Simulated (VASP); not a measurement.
# FeP2 (Pnnm) in VASP: equation of state, part 2 of 2

VASP 6.6.1.

### Step 3. Equation of state, PBEsol, collinear spin, ferromagnetic start, 12.02 Å³/atom (volume scaled by 0.96)

Input file INCAR:

```
SYSTEM = FeP2
ALGO     = Normal         ! electronic algorithm
EDIFF    = 1E-7           ! SCF threshold, eV
ENCUT    = 520            ! plane-wave cutoff, eV
GGA      = PS             ! functional
ISIF     = 2              ! what is computed and relaxed
ISMEAR   = -1             ! smearing method
ISPIN    = 2              ! spin polarisation
KPAR     = 2            
LASPH    = .TRUE.         ! aspherical terms in the spheres
LCHARG   = .FALSE.        ! write CHGCAR
LMAXMIX  = 4              ! l up to which the mixer works
LORBIT   = 11             ! projections on sites
LREAL    = .FALSE.        ! projectors in reciprocal space
LWAVE    = .FALSE.        ! write WAVECAR
MAGMOM   = 3 3 0 0 0 0    ! initial moments
NBANDS   = 31             ! bands
NELM     = 100            ! most SCF steps
PREC     = Accurate       ! precision mode
SIGMA    = 0.05           ! smearing width, eV
```

Input file KPOINTS:

```
k-points
0
G
  6 5 10
  0 0 0
```

Input file POSCAR:

```
FeP2
1.0
    4.8517530989      0.0000000000      0.0000000000
    0.0000000000      5.5509799583      0.0000000000
    0.0000000000      0.0000000000      2.6786666559
Fe P
2 4
Direct
    0.0000000000      0.0000000000      0.0000000000
    0.5000000000      0.5000000000      0.5000000000
    0.8290004600      0.6305996500      0.0000000000
    0.1709995400      0.3694003500      0.0000000000
    0.6709995400      0.1305996500      0.5000000000
    0.3290004600      0.8694003500      0.5000000000
```

Potentials or basis: VASP PAW PBE potentials, release 64 (Fe, P).

On the command line:

```bash
$ cat potpaw_PBE.64/Fe/POTCAR potpaw_PBE.64/P/POTCAR > POTCAR
$ mpirun -np 2 vasp_std > vasp.out
```

It took 71 s on 2 MPI ranks of Intel Xeon Platinum 8559C (Emerald Rapids), shared host; peak memory 0.34 GiB.

It converged, with:

```
Free energy                                           : -44.9501 eV
Pressure                                              : 5.5 GPa
Largest force                                         : 0.363 eV/Å
Band gap on the k mesh                                : 0.40 eV, indirect (least direct gap 0.71 eV)
Net moment                                            : 0.00 μB per cell
Valence electrons inside the program's atomic spheres : Fe 7.96; P 2.47
```

Caveat: the starting moments collapsed, and a magnetic state may lie lower; the PAW data sets were made with another functional, which shifts forces and pressure a little; an odd mesh through Γ misses points on the zone boundary, where band edges often lie.

### Step 4. Equation of state, PBEsol, collinear spin, ferromagnetic start, 12.27 Å³/atom (volume scaled by 0.98)

INCAR is that of step 3.

KPOINTS is that of step 3.

Edit POSCAR of step 3 so:

```diff
@@ -2,5 +2,5 @@
 1.0
-    4.8517530989      0.0000000000      0.0000000000
-    0.0000000000      5.5509799583      0.0000000000
-    0.0000000000      0.0000000000      2.6786666559
+    4.8852145225      0.0000000000      0.0000000000
+    0.0000000000      5.5892637885      0.0000000000
+    0.0000000000      0.0000000000      2.6971408028
 Fe P
```

On the command line:

```bash
$ cat potpaw_PBE.64/Fe/POTCAR potpaw_PBE.64/P/POTCAR > POTCAR
$ mpirun -np 2 vasp_std > vasp.out
```

It took 69 s on 2 MPI ranks of Intel Xeon Platinum 8559C (Emerald Rapids), shared host; peak memory 0.34 GiB.

It converged, with:

```
Free energy                                           : -44.9806 eV
Pressure                                              : 1.0 GPa
Largest force                                         : 0.319 eV/Å
Band gap on the k mesh                                : 0.39 eV, indirect (least direct gap 0.69 eV)
Net moment                                            : 0.00 μB per cell
Valence electrons inside the program's atomic spheres : Fe 7.89; P 2.46
```

Caveat: the starting moments collapsed, and a magnetic state may lie lower; the PAW data sets were made with another functional, which shifts forces and pressure a little; an odd mesh through Γ misses points on the zone boundary, where band edges often lie.

### Step 5. Equation of state, PBEsol, collinear spin, ferromagnetic start, 12.78 Å³/atom (volume scaled by 1.02)

INCAR is that of step 4.

KPOINTS is that of step 4.

Edit POSCAR of step 4 so:

```diff
@@ -2,5 +2,5 @@
 1.0
-    4.8852145225      0.0000000000      0.0000000000
-    0.0000000000      5.5892637885      0.0000000000
-    0.0000000000      0.0000000000      2.6971408028
+    4.9507956973      0.0000000000      0.0000000000
+    0.0000000000      5.6642964169      0.0000000000
+    0.0000000000      0.0000000000      2.7333483556
 Fe P
```

On the command line:

```bash
$ cat potpaw_PBE.64/Fe/POTCAR potpaw_PBE.64/P/POTCAR > POTCAR
$ mpirun -np 2 vasp_std > vasp.out
```

Run time: 83 s. Hardware: 2 MPI ranks of Intel Xeon Platinum 8559C (Emerald Rapids), shared host; peak memory 0.37 GiB.

Results (log left out):

```yaml
Free_energy: -44.9254 eV
Pressure: -6.7 GPa
Largest_force: 0.249 eV/Å
Band_gap_on_the_k_mesh: 0.36 eV, indirect (least direct gap 0.64 eV)
Net_moment: 0.00 μB per cell
Valence_electrons_inside_the_program's_atomic_spheres: Fe 7.76; P 2.43
```

Caveat: the starting moments collapsed, and a magnetic state may lie lower; the PAW data sets were made with another functional, which shifts forces and pressure a little; an odd mesh through Γ misses points on the zone boundary, where band edges often lie.

### Step 6. Equation of state, PBEsol, collinear spin, ferromagnetic start, 13.03 Å³/atom (volume scaled by 1.04)

INCAR is that of step 5.

KPOINTS is that of step 5.

Edit POSCAR of step 5 so:

```diff
@@ -2,5 +2,5 @@
 1.0
-    4.9507956973      0.0000000000      0.0000000000
-    0.0000000000      5.6642964169      0.0000000000
-    0.0000000000      0.0000000000      2.7333483556
+    4.9829446221      0.0000000000      0.0000000000
+    0.0000000000      5.7010785931      0.0000000000
+    0.0000000000      0.0000000000      2.7510978682
 Fe P
```

Potentials or basis: VASP PAW PBE potentials, release 64 (Fe, P).

On the command line:

```bash
$ cat potpaw_PBE.64/Fe/POTCAR potpaw_PBE.64/P/POTCAR > POTCAR
$ mpirun -np 2 vasp_std > vasp.out
```

Run time: 86 s. Hardware: 2 MPI ranks of Intel Xeon Platinum 8559C (Emerald Rapids), shared host; peak memory 0.37 GiB.

It converged, with:

```
Free energy                                           : -44.8479 eV
Pressure                                              : -9.9 GPa
Largest force                                         : 0.223 eV/Å
Band gap on the k mesh                                : 0.34 eV, indirect (least direct gap 0.62 eV)
Net moment                                            : 0.00 μB per cell
Valence electrons inside the program's atomic spheres : Fe 7.70; P 2.42
```

Caveat: the starting moments collapsed, and a magnetic state may lie lower; the PAW data sets were made with another functional, which shifts forces and pressure a little; an odd mesh through Γ misses points on the zone boundary, where band edges often lie.

### Step 7. Equation of state, PBEsol, collinear spin, ferromagnetic start, 13.28 Å³/atom (volume scaled by 1.06)

INCAR is that of step 6.

KPOINTS is that of step 6.

Edit POSCAR of step 6 so:

```diff
@@ -2,5 +2,5 @@
 1.0
-    4.9829446221      0.0000000000      0.0000000000
-    0.0000000000      5.7010785931      0.0000000000
-    0.0000000000      0.0000000000      2.7510978682
+    5.0146839786      0.0000000000      0.0000000000
+    0.0000000000      5.7373921747      0.0000000000
+    0.0000000000      0.0000000000      2.7686212570
 Fe P
```

On the command line:

```bash
$ cat potpaw_PBE.64/Fe/POTCAR potpaw_PBE.64/P/POTCAR > POTCAR
$ mpirun -np 2 vasp_std > vasp.out
```

Run time: 99 s. Hardware: 2 MPI ranks of Intel Xeon Platinum 8559C (Emerald Rapids), shared host; peak memory 0.4 GiB.

It converged, with:

- Free energy: -44.7417 eV
- Pressure: -12.8 GPa
- Largest force: 0.204 eV/Å
- Band gap on the k mesh: 0.33 eV, indirect (least direct gap 0.60 eV)
- Net moment: 0.00 μB per cell
- Valence electrons inside the program's atomic spheres: Fe 7.65; P 2.41

Caveat: the starting moments collapsed, and a magnetic state may lie lower; the PAW data sets were made with another functional, which shifts forces and pressure a little; an odd mesh through Γ misses points on the zone boundary, where band edges often lie.

### Step 8. Equation of state, PBEsol, collinear spin, ferromagnetic start

Potentials or basis: VASP PAW PBE potentials, release 64 (Fe, P).

No new run: the results of the series are fitted here.

What came out:

- Equilibrium volume: 12.34 Å³/atom
- Bulk modulus at fixed shape and positions: 205 GPa
- Pressure derivative of the bulk modulus: 4.5

Energy against volume, from the lowest point:
| volume (Å³/atom) | energy (meV/atom) |
| --- | --- |
| 11.773 | 17.66 |
| 12.024 | 5.08 |
| 12.274 | 0.00 |
| 12.525 | 1.60 |
| 12.775 | 9.19 |
| 13.026 | 22.12 |
| 13.276 | 39.82 |

Caveat: the cell was scaled at fixed shape and fractional positions, which overstates the stiffness of a crystal with free parameters, most of all of layers and chains; the PAW data sets were made with another functional, which shifts forces and pressure a little.
